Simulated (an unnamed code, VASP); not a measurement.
# NiS in two plane-wave programs, part 2 of 3

Aim: how closely do two programs agree when they are given the same cell, functional and k mesh?  The cell comes out of the VASP series on this material, whose earlier steps may have relaxed, scaled or displaced it; both programs get it as it stands.

VASP 6.6.1 and the unnamed code.

So far: The starting structure; VASP: relaxation of cell and atoms, LDA.

## 3. The unnamed code: relaxation of cell and atoms, LDA

Level of this step: the unnamed code beside VASP: Kohn-Sham DFT, plane waves, LDA (unnamed code).

The unnamed code runs on its default PAW (the set named soft_2) files.

The same cell, functional (in two slightly different forms), mesh and smearing now go to the unnamed code, which takes its cutoff from its data sets.

input.yaml reads:

```yaml
crystal:
  lattice:
    - [3.3775748998, 0.0, 0.0]
    - [-1.6887874499, 2.9250656664, 0.0]
    - [0.0, 0.0, 5.0199844317]
  atoms:
    - { symbol: Ni, position: [0.0, 0.0, 0.5], spin: 1.0 }
    - { symbol: Ni, position: [0.0, 0.0, 0.0], spin: -1.0 }
    - { symbol: S, position: [0.6666666667, 0.3333333333, 0.75] }
    - { symbol: S, position: [0.3333333333, 0.6666666667, 0.25] }
hamiltonian:
  xc: lda
  pseudopotentials: { kind: paw }
magnetization:
  spin_polarized: true
kpoints:
  mp_grid: { grid: [8, 8, 4] }
scf:
  occupations: { method: gaussian, width: 0.03 }
relax:
  f_tol: 0.01
  max_steps: 60
  cell: { stress_tol: 0.05 }
output:
  forces: true
  stress: true
  write_density: true
  write_potential: true
  elf: true
  volumetric_format: npy
```

Started as:

```
$ dft run input.yaml --threads 4 --pin off --max-ram 9216MiB --backend cpu --events-out ev --progress --plain --runs-dir out
```

Numbers of over 12 decimals in the logs are rounded to 6 here.

The program printed:

```text
Engine: dft, aarch64-unknown-linux-gnu
Pseudopotentials: kind: paw
Pseudopotential: Ni, paw, valence charge 18, recommended cutoff 420 eV (normal), Ni.paw
Pseudopotential: S, paw, valence charge 6, recommended cutoff 420 eV (normal), S.paw
Functional definition: SPW92
  exchange = slater_x
  correlation = pw_c
Crystal: 4 atoms, lattice volume = 49.596 Å³
Basis set: ecut = 420 eV, 953 PW (Γ)
Bands: 30, of which v1, the nominal top of the filled ones, is band 24 counted from 1 (23 counted from 0)
Symmetry: 12 space group operations
Space group: P-3m1 (ITA 164), of the structure as read, at distance tolerance 3.7e-5 Å
Magnetic group: BNS 194.269 (UNI 1499), of the structure as read, at distance tolerance 3.7e-5 Å
k-points: 35 of 256
Non-local potential: Ni, projectors of the file, l = 0: 3, l = 1: 2, l = 2: 3, l = 3: 1
Non-local potential: S, projectors of the file, l = 0: 2, l = 1: 2, l = 2: 2
PAW form: soft (Blöchl's): semilocal exchange-correlation on the pseudo side does not see the compensation charge
PAW frozen core: Ni, regenerated for the run's functional, and the local potential with it (the file was generated under x = pbe(κ = 0.804, μ = 0.219515), c = pbe(β = 0.066725))
PAW frozen core: S, regenerated for the run's functional, and the local potential with it (the file was generated under x = pbe(κ = 0.804, μ = 0.219515), c = pbe(β = 0.066725))
PAW one-centre angular grid: Ni, 590 points (default); XC on 64 Gauss nodes
PAW one-centre angular grid: S, 110 points (default); XC on 64 Gauss nodes
Initial density: superposition of atomic densities (chi_scale 0.1, normalization cell)
Starting moments: Σ|m| = 2 μB on 2 of 4 sites
Starting magnetic order: altermagnet, g-wave, bulk spin-momentum locking; spin-degenerate planes through Γ normal to [0 0 1], [1 -1 0], [1 2 0], [2 1 0] of the run's lattice
Initial wavefunctions: pseudopotential atomic-orbital guess
Functional: x = slater, c = lda
iter 1 solved again at ethr=8.95e-4 eV; its pass at ethr=3.10e-3 eV (dr2=4.30e-1 eV) is discarded
SCF iter   1: F=—  HF=-13283.480216 eV  |F-HF|=—  |Δ(HF+E_count)|=         —  Δρ=3.17e-2 (↑3.17e-2 ↓3.17e-2)  dr2=4.36e-1  dr2_m=1.52e-1  M=0.000 μB ∫|m|=1.859 μB  β_m=0.30  ethr=8.95e-4  ⟨swp⟩=1.0  Hψ=11037  notcnv=0
Mixer restart at iter 1: flushing history
preconditioner: auto → Kerker (q_TF=auto, 2.713 Å⁻¹)  [metal: Δε(μ)=0.009 eV  Ē_g=8.684 eV  σ=0.030 eV  W_gap=0.16  n_scr=22 (ndim 8)  ℏωp=29.8 eV  f_vac=0.000  D(μ)=2.37/eV (n_scr^D=22)]
spin=Collinear: Kerker preconditioning applied to the charge; magnetization (m = ρ↑ − ρ↓) channel mixes plain (no charge-response kernel on spin).
SCF iter   2: F=—  HF=-13284.344796 eV  |F-HF|=—  |Δ(HF+E_count)|=   8.65e-1  Δρ=2.71e-2 (↑2.71e-2 ↓2.71e-2)  dr2=5.64e-1  dr2_m=1.12e-1  M=-0.000 μB ∫|m|=1.656 μB  β_m=0.48  ethr=8.95e-4  ⟨swp⟩=2.0  Hψ=2480  notcnv=0
preconditioner: auto → Resta (q_TF=auto, 2.713 Å⁻¹)  ε∞=12.5  [insulator: Δε(μ)=0.052 eV  Ē_g=8.793 eV  σ=0.030 eV  W_gap=0.74  n_scr=22 (ndim 8)  ℏωp=29.8 eV  f_vac=0.000  D(μ)=1.74/eV (n_scr^D=22)  ε∞_Penn≈12.5]
spin=Collinear: Resta preconditioning applied to the charge; magnetization (m = ρ↑ − ρ↓) channel mixes plain (no charge-response kernel on spin).
SCF iter   3: F=—  HF=-13285.989156 eV  |F-HF|=—  |Δ(HF+E_count)|=    1.64e0  Δρ=2.47e-2 (↑2.47e-2 ↓2.47e-2)  dr2=4.78e-1  dr2_m=1.67e-1  M=0.000 μB ∫|m|=1.430 μB  β_m=0.33  ethr=8.95e-4  ⟨swp⟩=2.1  Hψ=3186  notcnv=0  defer=4
SCF iter   4: F=—  HF=-13286.618768 eV  |F-HF|=—  |Δ(HF+E_count)|=   6.30e-1  Δρ=2.27e-2 (↑2.27e-2 ↓2.27e-2)  dr2=4.06e-1  dr2_m=1.38e-1  M=0.000 μB ∫|m|=1.240 μB  β_m=0.18  ethr=8.95e-4  ⟨swp⟩=2.0  Hψ=2948  notcnv=0  defer=106
SCF iter   5: F=—  HF=-13286.889784 eV  |F-HF|=—  |Δ(HF+E_count)|=   2.71e-1  Δρ=1.58e-2 (↑1.58e-2 ↓1.58e-2)  dr2=7.42e-2  dr2_m=7.33e-2  M=0.000 μB ∫|m|=1.109 μB  β_m=0.30  ethr=8.45e-4  ⟨swp⟩=2.0  Hψ=3058  notcnv=0  defer=106
SCF iter   6: F=—  HF=-13287.401995 eV  |F-HF|=—  |Δ(HF+E_count)|=         —  Δρ=3.48e-2 (↑3.48e-2 ↓3.47e-2)  dr2=2.62e-2  dr2_m=5.35e-1  M=-0.000 μB ∫|m|=0.270 μB  β_m=0.86  ethr=1.55e-4  ⟨swp⟩=2.9  Hψ=3884  notcnv=0  defer=110
Mixer restart at iter 6: flushing history
SCF iter   7: F=—  HF=-13287.460285 eV  |F-HF|=—  |Δ(HF+E_count)|=   5.83e-2  Δρ=1.69e-2 (↑1.68e-2 ↓1.69e-2)  dr2=1.95e-1  dr2_m=7.24e-2  M=0.000 μB ∫|m|=0.117 μB  β_m=0.93  ethr=5.46e-5  ⟨swp⟩=2.9  Hψ=4153  notcnv=0  defer=110
SCF iter   8: F=—  HF=-13287.616938 eV  |F-HF|=—  |Δ(HF+E_count)|=   1.57e-1  Δρ=2.34e-2 (↑2.34e-2 ↓2.33e-2)  dr2=5.78e-1  dr2_m=7.35e-3  M=-0.001 μB ∫|m|=0.062 μB  β_m=0.71  ethr=5.46e-5  ⟨swp⟩=3.8  Hψ=5377  notcnv=0  defer=108  recentre
SCF iter   9: F=—  HF=-13287.451068 eV  |F-HF|=—  |Δ(HF+E_count)|=   1.66e-1  Δρ=1.52e-3 (↑1.46e-3 ↓1.52e-3)  dr2=3.81e-3  dr2_m=1.81e-4  M=0.000 μB ∫|m|=0.019 μB  β_m=0.74  ethr=5.46e-5  ⟨swp⟩=3.0  Hψ=4934  notcnv=0  defer=106
SCF iter  10: F=—  HF=-13287.450533 eV  |F-HF|=—  |Δ(HF+E_count)|=   5.35e-4  Δρ=1.22e-3 (↑1.22e-3 ↓1.09e-3)  dr2=1.60e-3  dr2_m=2.83e-5  M=-0.000 μB ∫|m|=0.006 μB  β_m=0.87  ethr=7.93e-6  ⟨swp⟩=2.0  Hψ=3228  notcnv=0  defer=104
[...]
SCF iter  14: F=—  HF=-13287.450832 eV  |F-HF|=—  |Δ(HF+E_count)|=   4.39e-7  Δρ=2.27e-5 (↑2.27e-5 ↓1.03e-5)  dr2=4.12e-7  dr2_m=2.07e-8  M=-0.000 μB ∫|m|=0.000 μB  β_m=0.93  ethr=5.92e-9  ⟨swp⟩=2.2  Hψ=3002  notcnv=0  defer=104
SCF iter  15: F=—  HF=-13287.450832 eV  |F-HF|=—  |Δ(HF+E_count)|=   2.53e-8  Δρ=8.86e-6 (↑8.86e-6 ↓7.96e-6)  dr2=1.06e-7  dr2_m=1.14e-10  M=-0.000 μB ∫|m|=0.000 μB  β_m=0.85  ethr=8.59e-10  ⟨swp⟩=1.0  Hψ=2103  notcnv=0  defer=104
SCF iter  16: F=—  HF=-13287.450832 eV  |F-HF|=—  |Δ(HF+E_count)|=   1.42e-8  Δρ=2.39e-6 (↑2.39e-6 ↓1.74e-6)  dr2=6.36e-9  dr2_m=5.20e-11  M=0.000 μB ∫|m|=0.000 μB  β_m=0.93  ethr=2.21e-10  ⟨swp⟩=2.1  Hψ=2600  notcnv=0  defer=104
SCF iter  17: F=-13287.450832 eV  HF=-13287.450832 eV  |F-HF|=8.66e-9  |Δ(HF+E_count)|=   1.12e-9  Δρ=2.41e-6 (↑2.41e-6 ↓2.12e-6)  dr2=8.70e-9  dr2_m=9.48e-12  M=-0.000 μB ∫|m|=0.000 μB  ethr=1.33e-11  ⟨swp⟩=5.0  Hψ=10945  notcnv=0
WARN: the starting moments were not kept: the SCF closed with an absolute magnetisation of 7.8e-6 μB, where they sum to 2 μB in size (2 sites). That is at most 0.1 of that sum. Measured as dr2_m measures the in/out step, that magnetisation stands 6.8e-11 eV from none, at or under the dr2_threshold of 1.0e-7 eV: it is no larger than a step whose dr2_m would equal this threshold. The system may hold no moment; this SCF [...]
SCF 1 converged in 17 iterations: F = -13287.450832 eV  dr2 = 8.70e-9
  greatest PAW one-centre occupation: 1.002 electrons in one spin orbital (limit 2), on the Ni atom at site 1 (counted from 0), in its partial waves of l = 1
relax step   1: F+E_penalty+E_count = -13287.45083183 eV  Δ(F+E_penalty+E_count) = +0.000e0 eV  max|allowed force component| = 3.010e-5 eV/Å  Δτ_max = 0.0000 Å  P = -0.079 GPa  Ω = 49.596 Å³  (17 SCF iters, dr2 threshold 1.00e-7 eV, accepted)
[...]
relax step   2: F+E_penalty+E_count = -13287.45084838 eV  Δ(F+E_penalty+E_count) = -1.656e-5 eV  max|allowed force component| = 1.200e-5 eV/Å  Δτ_max = 0.0000 Å  P = -0.041 GPa  Ω = 49.585 Å³  energy of the carried Pulay correction = +4.232e-6 eV  (7 SCF iters, dr2 threshold 6.62e-8 eV, accepted)
[...]
relax step   3: F+E_penalty+E_count = -13287.45085736 eV  Δ(F+E_penalty+E_count) = -8.980e-6 eV  max|allowed force component| = 1.093e-5 eV/Å  Δτ_max = 0.0000 Å  P = -0.000 GPa  Ω = 49.573 Å³  energy of the carried Pulay correction = +8.727e-6 eV  (7 SCF iters, dr2 threshold 1.76e-8 eV, accepted)
[...]
relax step   4: F+E_penalty+E_count = -13287.45084919 eV  Δ(F+E_penalty+E_count) = +8.171e-6 eV  max|allowed force component| = 1.195e-5 eV/Å  Δτ_max = 0.0000 Å  P = -0.001 GPa  Ω = 49.573 Å³  stress off target by 7.01e-4 GPa  SCF on the basis re-selected at this cell (its energy is not comparable with the rows above)  (6 SCF iters)
basis re-selected at this cell: Δ(F+E_penalty+E_count) = +8.171e-6 eV, ΔP = -0.000 GPa vs the last step (what re-selecting the basis moved, of the pressure what is left beyond the Pulay correction that the steps carried, after the strain that the cell walked since its last selection, with what the two solves' SCF thresholds leave and, on support functions, any second-order correction that the steps lacked; it is no m [...]
SCF converged after 6 iterations
Magnetization: 0.0000 μB (24.0000 up, 24.0000 down)
Absolute magnetization: 0.0000 μB (∫|ρ↑−ρ↓|, with the PAW one-centre terms)
Spin contamination: 0.0000 ħ² per cell (⟨S²⟩ above its minimum at these occupations)
Per-site moments (μB) at R_I (Å): [(1.839929534817011e-7, 0.956472), (-1.8084762206008866e-7, 0.956473), (4.142525280827849e-10, 0.956472), (4.1425258470880257e-10, 0.956472)]
Free energy (F): -13287.450849 eV
Harris-Foulkes:  -13287.450849 eV  (|F-HF|=2.36e-11)
Internal energy: -13287.449236 eV  (E = F + TS)
E sigma→0 (E₀):  -13287.450043 eV
Entropy (-TS):   -0.001613 eV (-0.403 meV/atom)
Fermi energy:    14.490794 eV
--- Per-component energies (eV) ---
  E_band       = -633.468127
  E_kinetic    = 788.826327
  E_local      = -8764.641158  (includes V_loc(G=0)·N_el)
  E_nonlocal   = 1346.588539
  E_hartree    = 3734.499638
  E_xc         = -364.349063
  E_vxc        = -398.012348  (∫ρ·V_xc dr)
  E_paw        = -4271.165844  (= ΣΔE_a)
  E_vpaw       = -1075.230192  (= ΣTr[D̂ρ^β])
  E_aug_tail   = 0.000887  (compensation charges beyond the density's cutoff)
  E_ewald      = -5758.383199
  E_core_change = 1.174636  (= ΣΔE_core)
  E_smearing   = -0.001613  (= −TS)
  E_closure    = -0.000000  (closes the sum)
  Σ components = -13287.450849   (vs F -13287.450849, Δ=0.00e0)
--- Forces (eV/Å), atoms counted from 1 ---
  atom   1  Ni    -0.00000000     0.00000000     0.00000000
  atom   2  Ni    -0.00000000     0.00000000     0.00000000
  atom   3  S     -0.00000000     0.00000000     0.00001195
  atom   4  S     -0.00000000    -0.00000000    -0.00001195
  max |Σ_I F_I| component: 3.70e-17 eV/Å
--- Stress (GPa, compression-positive) ---
       -0.000407       0.000000      -0.000000
       -0.000000      -0.000407       0.000000
       -0.000000       0.000000      -0.000701
  P = ⅓ Tr σ = -0.0005 GPa (-0.005 kbar)
--- Band table (eV; the first three rows and the last of 70) ---
  k-point 0 ↑: bands = [... 20 lower, 12.8559, 12.8559, 13.8563, 14.2058, 16.1326, 16.1326, 17.6575, 19.4940, ... 2 higher]
  k-point 1 ↑: bands = [... 20 lower, 12.9501, 13.6485, 13.8714, 13.8714, 15.8837, 15.8837, 18.3679, 20.2504, ... 2 higher]
  k-point 2 ↑: bands = [... 20 lower, 12.7625, 12.7625, 15.0976, 15.0976, 15.0976, 15.0976, 19.8353, 19.8353, ... 2 higher]
  k-point 34 ↓: bands = [... 20 lower, 12.7411, 12.7411, 13.1850, 13.1850, 15.9301, 15.9301, 19.8725, 19.8725, ... 2 higher]
--- Relaxed structure (3 steps of the walk, 3 accepted, 1 SCFs on fresh bases) ---
  F+E_penalty+E_count = -13287.45084919 eV   max|allowed force component| = 1.195e-5 eV/Å   (the final SCF, on the basis selected at the relaxed cell)
  cell:  # Å, volume = 49.5734 Å³
    - [3.378059, 0.0, -1.4742582836320124e-19]
    - [-1.689029, 2.925485, 0]
    - [-2.191144194193944e-19, 0, 5.016305]
  atoms:
    - { symbol: Ni, position: [0, 0, 0.5] }
    - { symbol: Ni, position: [0, 0, 0] }
    - { symbol: S, position: [0.666667, 0.333333, 0.750000] }
    - { symbol: S, position: [0.333333, 0.666667, 0.250000] }
```

It took 7.9 s on 4 threads of Arm Neoverse V1, shared host; peak memory 0.42 GiB; 29 s of CPU time.

## 4. Side by side

Known differences besides the PAW data sets themselves: the two LDA forms differ slightly; both relaxations stop at a tolerance, which leaves soft axes loose, and VASP keeps its plane-wave basis; the data sets hold 48 valence electrons in the unnamed code (default PAW (the set named soft_2) files) and 32 in VASP; the cutoff is 420 eV in the unnamed code and 450 eV in VASP; the unnamed code makes its cores anew for this functional, VASP keeps those of its LDA data sets; the unnamed code adds a Pulay correction to the stress that steers its cell, VASP none. Total energies have different zeros and are not compared.

Both answers:

```
                                         quantity  unnamed  VASP  difference
                                      volume (Å³)   49.57  49.60     -0.04 %
edge a after relaxation, in the typed setting (Å)   3.378  3.378     +0.01 %
edge c after relaxation, in the typed setting (Å)   5.016  5.020     -0.07 %
```

The walks stopped with 0.00 GPa left in the unnamed code and 0.02 GPa in VASP; each walk ends within a tolerance, so the volume difference is uncertain by about these residues over the bulk modulus, most in soft cells.

(Continued in part 3 of 3.)

[Lines on the potential files, build, host, timing and source positions are cut from VASP's logs without a mark.]

[Logs are printed without paths, hosts, clocks, repeated set-up lines and the standing remarks that a program may print on its own settings, such as how far it seeks lower states.]

[Hosts, paths, dates, database ids (printed as entryN), source tags and the programs' standing remarks are cut or masked in the printed files.]
